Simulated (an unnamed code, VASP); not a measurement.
# Cross-check of Be3N2 between VASP and the unnamed code, part 2 of 2

Aim: how closely do two programs agree when they are given the same cell, functional and k mesh? The cell is taken from a series of runs on this material, whose earlier steps may have relaxed, scaled, displaced or heated it; both programs get it as it stands.

VASP 6.6.1 and the unnamed code.

So far. Step 2 (VASP: single point, HSE06): The run ends at a pressure of -2.64 GPa, with forces up to 0.043 eV/Å.

### Step 3. The unnamed code: single point, HSE06

Level of this step: the unnamed code beside VASP: Kohn-Sham DFT, plane waves, HSE06 (unnamed code).

The unnamed code runs on its PAW soft_1 files.

The same cell, functional and mesh now go to the unnamed code, which takes its cutoff from its data sets.

Contents of input.yaml:

```yaml
crystal:
  lattice:
    - [1.4198050555, 0.819724831, 4.8662156628]
    - [-1.4198050555, 0.819724831, 4.8662156628]
    - [0.0, -1.639449662, 4.8662156628]
  atoms:
    - { symbol: Be, position: [0.8590101573, 0.8590101573, 0.8590101573] }
    - { symbol: Be, position: [0.3175702422, 0.3175702422, 0.3175702422] }
    - { symbol: Be, position: [0.0889033764, 0.0889033764, 0.0889033764] }
    - { symbol: "N", position: [0.2040672454, 0.2040672454, 0.2040672454] }
    - { symbol: "N", position: [0.7085489787, 0.7085489787, 0.7085489787] }
kpoints:
  mp_grid: { grid: [6, 6, 6] }
  band_path:
    path:
      - [0.0, 0.0, 0.0]
      - [-0.5, -0.5, -0.5]
      - [-0.5, -0.1855841, -0.8144159]
      - [-0.1855841, 0.1855841, -0.5]
      - [0.0, 0.0, -0.5]
      - [0.0, 0.34279205, -0.34279205]
      - [-0.34279205, 0.0, -0.65720795]
      - [-0.5, 0.0, -0.5]
    npoints: 1
hamiltonian:
  xc: hse06
  pseudopotentials: { kind: paw, paw: { folder: soft_1 } }
scf:
  occupations: { method: fixed }
  n_extra_bands: 5
output:
  eigenvalues: true
```

Launch:

```sh
> dft run input.yaml --threads 3 --pin off --max-ram 92160MiB --backend cuda --events-out ev --progress --plain --runs-dir out --devices 1 --max-vram 13GiB
```

Numbers of over 12 decimals in the logs are rounded to 6 here.

What it wrote:

```text
basis.fft_grid_basis auto: the FFT boxes are laid along the combinations [[1, 0, -1], [0, 1, -1], [0, 0, 1]] of the cell's own vectors, 2.840, 2.840 and 5.135 Å long. The dense box has 20×20×36 points. Along the cell's own vectors, as sized, it would have 36×36×36, 3.24 times as many. Of the 6 symmetry operations that the crystal satisfies within crystal.symmetry.tolerance (time reversal apart; of a slab, those that  [...]
scf.n_extra_bands = 5 over 8 filled bands (N_el = 16.0): the run solves 13 bands
GPUs: using 1 of 1 available (devices: 1).
Engine: dft, x86_64-unknown-linux-gnu
Pseudopotentials: kind: paw
Pseudopotential: Be, paw, valence charge 2, recommended cutoff 420 eV (normal), soft_1/Be.paw
Pseudopotential: N, paw, valence charge 5, recommended cutoff 420 eV (normal), soft_1/N.paw
Functional definition: HSE06
  parameter a = 0.25
  parameter omega = 0.11/bohr
  exchange = pbe_x - a*pbe_x_sr(omega) + a*exact_x_sr(omega)
  correlation = pbe_c
davidson cushion auto → on  (no smearing: the cushion is to keep the highest requested band from converging to the state above it; pin scf.eigensolver.cushion to override)
device memory: the entry about to start is reckoned to put 0.5 GiB on a device that reports 64.4 GiB free (of which the cap on the GPU budget leaves the run 13.0 GiB)
GPU FFT provider: cuFFT
GPU libraries: cuBLAS 13.8.2, cuFFT 12.4.0, cuSOLVER 12.3.4
Crystal: 5 atoms, lattice volume = 33.981 Å³
Basis set: ecut = 420 eV, 671 PW (Γ), FFT grids on a1−a3, a2−a3, a3
Bands: 13, of which v1, the nominal top of the filled ones, is band 8 counted from 1 (7 counted from 0)
Symmetry: 6 space group operations
Space group: R3m (ITA 160), of the structure as read, at distance tolerance 3.2e-5 Å
k-points: 32 of 216 (time reversal used)
Non-local potential: Be, projectors of the file, l = 0: 2, l = 1: 2, l = 2: 1
Non-local potential: N, projectors of the file, l = 0: 2, l = 1: 2, l = 2: 1
PAW form: soft (Blöchl's): semilocal exchange-correlation on the pseudo side does not see the compensation charge
PAW frozen core: Be, regenerated for the run's functional, and the local potential with it (the file was generated under x = pbe(κ = 0.804, μ = 0.219515), c = pbe(β = 0.066725))
PAW frozen core: N, regenerated for the run's functional, and the local potential with it (the file was generated under x = pbe(κ = 0.804, μ = 0.219515), c = pbe(β = 0.066725))
PAW one-centre angular grid: Be, 110 points (default); XC on 64 Gauss nodes
PAW one-centre angular grid: N, 110 points (default); XC on 64 Gauss nodes
Initial density: superposition of atomic densities (chi_scale 0.1, normalization cell, long waves kept (reshape's long-wave potential 0.01 eV rms))
Initial wavefunctions: pseudopotential atomic-orbital guess
GPU buffer pool allocated for 14400 grid points (all kernels)
GPU transforms: local potential and band sums: pruned to the plane-wave sphere, on 20×20×36
Functional: x = pbe(κ = 0.804, μ = 0.219515), c = pbe(β = 0.066725), warm-up for x = pbe(κ = 0.804, μ = 0.219515) + 0.25 (exact − pbe) at short range (hse, ω = 0.207870 Å⁻¹), c = pbe(β = 0.066725); HSE06 as pw.x's `hse` composes it (authors' and Libxc's form: `xc: wpbeh`)
SCF iter   1: F=—  HF=-1053.136117 eV  |F-HF|=—  |Δ(HF+E_count)|=         —  Δρ=1.23e-1  dr2=5.96e0  ethr=1.00e-1  ⟨swp⟩=5.2  Hψ=1653  notcnv=0
preconditioner: auto → none  [insulator: Δε(μ)=4.379 eV  Ē_g=15.862 eV  n_scr=2 (ndim 8)  ℏωp=25.5 eV  f_vac=0.000]
SCF iter   2: F=—  HF=-1051.517021 eV  |F-HF|=—  |Δ(HF+E_count)|=    1.62e0  Δρ=6.20e-2  dr2=7.68e-1  ethr=3.73e-2  ⟨swp⟩=3.2  Hψ=1180  notcnv=0
SCF iter   3: F=—  HF=-1051.328578 eV  |F-HF|=—  |Δ(HF+E_count)|=   1.88e-1  Δρ=2.16e-2  dr2=9.17e-2  ethr=4.80e-3  ⟨swp⟩=3.0  Hψ=1066  notcnv=0
SCF iter   4: F=—  HF=-1051.342431 eV  |F-HF|=—  |Δ(HF+E_count)|=   1.39e-2  Δρ=1.12e-2  dr2=5.17e-2  ethr=5.73e-4  ⟨swp⟩=3.0  Hψ=1128  notcnv=0
iter 5 solved again at ethr=4.60e-6 eV; its pass at ethr=3.23e-4 eV (dr2=7.37e-4 eV) is discarded
SCF iter   5: F=-1051.328132 eV  HF=-1051.328632 eV  |F-HF|=5.00e-4  |Δ(HF+E_count)|=   1.38e-2  Δρ=1.55e-3  dr2=7.09e-4  ethr=4.60e-6  ⟨swp⟩=3.8  Hψ=2265  notcnv=0
SCF 1 stopped early in 5 iterations: F = -1051.328132 eV  dr2 = 7.09e-4
  greatest PAW one-centre occupation: 0.789 electrons in one spin orbital (limit 2), on the N atom at site 3 (counted from 0), in its partial waves of l = 0
device memory: the entry about to start is reckoned to put 1.2 GiB on a device that reports 63.7 GiB free (of which the cap on the GPU budget leaves the run 13.0 GiB)
GPU FFT provider: cuFFT
GPU libraries: cuBLAS 13.8.2, cuFFT 12.4.0, cuSOLVER 12.3.4
Initial density: handed on by an earlier stage of this run
Initial wavefunctions: those handed on with the density
GPU buffer pool allocated for 14400 grid points (all kernels)
GPU transforms: local potential and band sums: pruned to the plane-wave sphere, on 20×20×36
Functional: x = pbe(κ = 0.804, μ = 0.219515) + 0.25 (exact − pbe) at short range (hse, ω = 0.207870 Å⁻¹), c = pbe(β = 0.066725); HSE06 as pw.x's `hse` composes it (authors' and Libxc's form: `xc: wpbeh`)
Exchange kernel: α = 0.2500, screened, ω = 0.2079 Å⁻¹, Wigner–Seitz truncation, v(0) = 1040.1342 eV·Å³, q-mesh 6×6×6, nearest image of the exchange supercell L = 17.04 Å, pair-density grid 18×18×36, without the augmentation charges, whose exchange is taken in its separable form by FFT convolution over the k-point mesh (the finest that the files' search goes to), smooth part of the exact exchange by density-matrix convolution in up to 1.77 GiB of GPU memory as planned if the GPU has room (build and FFT work areas not counted)
Frozen-core exchange: fock
SCF iter   1: F=—  HF=-1051.772683 eV  |F-HF|=—  |Δ(HF+E_count)|=         —  Δρ=6.51e-3  dr2=8.98e-3  ethr=4.43e-5  ⟨swp⟩=6.1  Hψ=1902  notcnv=0
preconditioner: auto → none  [insulator: Δε(μ)=3.998 eV  Ē_g=17.164 eV  n_scr=2 (ndim 8)  ℏωp=25.5 eV  f_vac=0.000]
SCF iter   2: F=—  HF=-1051.769702 eV  |F-HF|=—  |Δ(HF+E_count)|=   2.98e-3  Δρ=2.38e-3  dr2=1.53e-3  ethr=4.43e-5  ⟨swp⟩=2.0  Hψ=961  notcnv=0
SCF iter   3: F=—  HF=-1051.773627 eV  |F-HF|=—  |Δ(HF+E_count)|=   3.92e-3  Δρ=8.16e-4  dr2=1.36e-4  ethr=7.05e-6  ⟨swp⟩=3.6  Hψ=1327  notcnv=0
SCF iter   4: F=—  HF=-1051.773591 eV  |F-HF|=—  |Δ(HF+E_count)|=   3.56e-5  Δρ=8.30e-5  dr2=9.55e-6  ethr=7.56e-7  ⟨swp⟩=3.0  Hψ=1100  notcnv=0
SCF iter   5: F=-1051.773624 eV  HF=-1051.773624 eV  |F-HF|=4.68e-7  |Δ(HF+E_count)|=   3.31e-5  Δρ=7.36e-5  dr2=1.08e-6  ethr=3.86e-8  ⟨swp⟩=4.5  Hψ=1475  notcnv=0  defer=1
SCF 2 stopped early in 5 iterations: F = -1051.773624 eV  dr2 = 1.08e-6
  greatest PAW one-centre occupation: 0.791 electrons in one spin orbital (limit 2), on the N atom at site 3 (counted from 0), in its partial waves of l = 0
hybrid outer 1: dexx = +4.796e-3 eV, tail = 8.87e-6 eV
GPU FFT provider: cuFFT
GPU libraries: cuBLAS 13.8.2, cuFFT 12.4.0, cuSOLVER 12.3.4
GPU buffer pool allocated for 14400 grid points (all kernels)
GPU transforms: local potential and band sums: pruned to the plane-wave sphere, on 20×20×36
Exchange kernel: α = 0.2500, screened, ω = 0.2079 Å⁻¹, Wigner–Seitz truncation, v(0) = 1040.1342 eV·Å³, q-mesh 6×6×6, nearest image of the exchange supercell L = 17.04 Å, pair-density grid 18×18×36, without the augmentation charges, whose exchange is taken in its separable form by FFT convolution over the k-point mesh (the finest that the files' search goes to), smooth part of the exact exchange by density-matrix convolution in up to 1.77 GiB of GPU memory as planned if the GPU has room (build and FFT work areas not counted)
Frozen-core exchange: fock
SCF iter   1: F=—  HF=-1051.773596 eV  |F-HF|=—  |Δ(HF+E_count)|=         —  Δρ=2.59e-5  dr2=3.54e-7  ethr=2.77e-7  ⟨swp⟩=3.2  Hψ=1054  notcnv=0
preconditioner: auto → none  [insulator: Δε(μ)=4.019 eV  Ē_g=17.160 eV  n_scr=2 (ndim 8)  ℏωp=25.5 eV  f_vac=0.000]
iter 2 solved again at ethr=1.49e-10 eV; its pass at ethr=1.62e-9 eV (dr2=2.39e-8 eV) is discarded
SCF iter   2: F=-1051.773596 eV  HF=-1051.773596 eV  |F-HF|=2.94e-9  |Δ(HF+E_count)|=   3.68e-8  Δρ=1.14e-5  dr2=3.31e-8  ethr=1.49e-10  ⟨swp⟩=2.0  Hψ=2366  notcnv=0
SCF 3 converged in 2 iterations: F = -1051.773596 eV  dr2 = 3.31e-8
hybrid outer 2: dexx = +6.533e-8 eV, tail = 8.45e-8 eV, Δε = 1.27e-3 eV (about 1.50e-4 eV left of the loop's levels)
device memory: the entry about to start is reckoned to put 0.3 GiB on a device that reports 61.7 GiB free (of which the cap on the GPU budget leaves the run 13.0 GiB)
NSCF: frozen V_eff on 8 k-points
hybrid SCF converged: 2 outer / 7 inner (+5 warm-up), last move |dexx| = 6.53e-8 eV, tail = 8.45e-8 eV
Stability not checked: this state was not tested for a lower state beside it, because the functional holds exact exchange (a hybrid, or Hartree-Fock), whose exchange loop this test does not read (fock_operator; see scf.lower_state_search)
Free energy (F): -1051.773596 eV
Frozen-core exchange: fock
Harris-Foulkes:  -1051.773596 eV  (|F-HF|=2.94e-9)
Internal energy: -1051.773596 eV  (E = F + TS)
E sigma→0 (E₀):  -1051.773596 eV
Fermi energy:    7.076500 eV
--- Per-component energies (eV) ---
  E_band       = 5.601424
  E_kinetic    = 329.479912
  E_local      = -379.921867  (includes V_loc(G=0)·N_el)
  E_nonlocal   = 79.372436
  E_hartree    = 131.095873
  E_xc         = -148.236925
  E_vxc        = -173.832225  (∫ρ·V_xc dr)
  E_exx        = -36.512366  (= α·E_x^exact, valence–valence)
  E_paw        = -431.841462  (= ΣΔE_a)
  E_vpaw       = -38.663701  (= ΣTr[D̂ρ^β])
  E_aug_tail   = 0.001729  (compensation charges beyond the density's cutoff)
  E_ewald      = -595.140933
  E_core_change = -0.069995  (= ΣΔE_core)
  E_smearing   = -0.000000  (= −TS)
  E_closure    = 0.000000  (closes the sum)
  Σ components = -1051.773596   (vs F -1051.773596, Δ=0.00e0)
--- Band table (eV; the first three rows and the last of 32) ---
  k-point 0: bands = [... 4 lower, 5.8539, 6.6455, 7.0765, 7.0765, 14.6035, 16.4962, 17.0501, 17.0501, ... 1 higher]
  k-point 1: bands = [... 4 lower, 5.2754, 5.3517, 6.3793, 6.4013, 15.4743, 16.2192, 17.8770, 18.3021, ... 1 higher]
  k-point 2: bands = [... 4 lower, 2.7206, 4.3439, 5.2635, 5.4014, 14.6994, 15.8552, 18.7017, 18.9729, ... 1 higher]
  k-point 31: bands = [... 4 lower, 6.1244, 6.1244, 6.6855, 6.6855, 15.6419, 17.5789, 17.8662, 17.8662, ... 1 higher]
```

It took 20 s on 1 × NVIDIA H100 80GB HBM3 (shared by up to 6 runs) with 3 threads of AMD EPYC 7R13 (Zen 3), shared host; peak memory 1.5 GiB.

In the SCF lines HF is the Harris–Foulkes energy and dr2 the Hartree energy of the density residual, in eV; the loop may stop once dr2 is under the threshold and the program's other checks hold. Hψ counts applications of the Hamiltonian.

### Step 4. Comparison

Known differences besides the potentials themselves: exact exchange at q = 0 is treated differently, which shows on coarse meshes; VASP keeps PBE cores, the unnamed code makes them for the functional; fixed occupations in the unnamed code, narrow Gaussian smearing in VASP; the cutoff is 420 eV in the unnamed code and 520 eV in VASP; VASP takes a coarser grid for exact exchange (PRECFOCK = Fast). Total energies have different zeros and are not compared.

Compared:

| quantity | unnamed code | VASP | difference |
| --- | --- | --- | --- |
| gap on the k mesh (eV) | 4.019 | 4.002 | +0.017 |

A gap on the mesh is an upper bound, since the band edges may lie between its points.

### Step 5. Outcome

```yaml
difference_in_gap_on_the_k_mesh_single_point_hse06: 0.017 eV
```

What this shows: The difference in gap on the k mesh is 0.017 eV (single point, HSE06), within the 0.08 eV picked in this series as the mark of a large difference. How closely two codes agree says nothing of how well the functional describes the real material.

[Lines on the potential files, build, host, timing and source positions are cut from VASP's logs without a mark.]

[Logs are printed without paths, hosts, clocks, repeated set-up lines and the standing remarks that a program may print on its own settings, such as how far it seeks lower states.]

[Hosts, paths, dates, database ids (printed as entryN), source tags and the programs' standing remarks are cut or masked in the printed files.]

[VASP runs that did not converge can be left out without a line of their own.]
